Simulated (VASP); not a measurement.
# SnTe: relaxation of the cell

SnTe, Fm-3m (no. 225), 2 atoms in the cell. HSE06; PAW potentials Te, Sn_d (PBE set).

## Input

INCAR.step1:
```
SYSTEM = SnTe
ALGO = Normal
EDIFF = 1E-8
EDIFFG = -0.005
ENCUT = 360
GGA = PE
HFSCREEN = 0.2
IBRION = 2
ISIF = 3
ISMEAR = 0
KPAR = 8
LASPH = .True.
LCHARG = .False.
LHFCALC = .True.
LREAL = .False.
LWAVE = .False.
NELM = 120
NSW = 60
PREC = Accurate
PRECFOCK = Normal
SIGMA = 0.02
```

INCAR.step2, as INCAR.step1 but for:
```
- EDIFFG = -0.005
- IBRION = 2
+ EDIFFG = -0.001
+ IBRION = 1
```

KPOINTS:
```
k-points
0
Gamma
  5 5 5
```

POSCAR.step1:
```
SnTe
1.0
    0.0000000000      3.1508500000      3.1508500000
    3.1508500000      0.0000000000      3.1508500000
    3.1508500000      3.1508500000      0.0000000000
Te Sn
1 1
Direct
    0.5000000000      0.5000000000      0.5000000000
    0.0000000000      0.0000000000      0.0000000000
```

Commands (each step's output is kept before the next begins):
```
cat potpaw_PBE.64/Te/POTCAR potpaw_PBE.64/Sn_d/POTCAR > POTCAR
cp INCAR.step1 INCAR
cp POSCAR.step1 POSCAR
mpirun -np 8 vasp_std > vasp.out
cp CONTCAR POSCAR
cp INCAR.step2 INCAR
mpirun -np 8 vasp_std > vasp.out
```

## Result

- Volume (A^3): 63.714
- Pressure left (GPa): 0.00
- Ionic steps: 6
- SCF steps in all: 103

Ionic steps (each pass sets up its plane waves anew for its first cell):

| Pass | Step | Energy (eV) | Volume (A^3/atom) | Pressure (GPa) | SCF steps |
|---|---|---|---|---|---|
| 1 | 1 | -9.05800 | 31.2812 | 0.84 | 24 |
| 1 | 2 | -9.06061 | 32.0288 | -0.25 | 18 |
| 1 | 3 | -9.06091 | 31.8446 | 0.00 | 15 |
| 2 | 4 | -9.06208 | 31.8446 | 0.02 | 24 |
| 2 | 5 | -9.06208 | 31.8614 | -0.01 | 12 |
| 2 | 6 | -9.06208 | 31.8570 | -0.00 | 10 |

The volume after each pass is 31.8446, 31.8570 A^3/atom.

VASP 6.6.1 took 800 s on 8 cores (Intel Xeon 6975P-C (Granite Rapids)), a shared host.
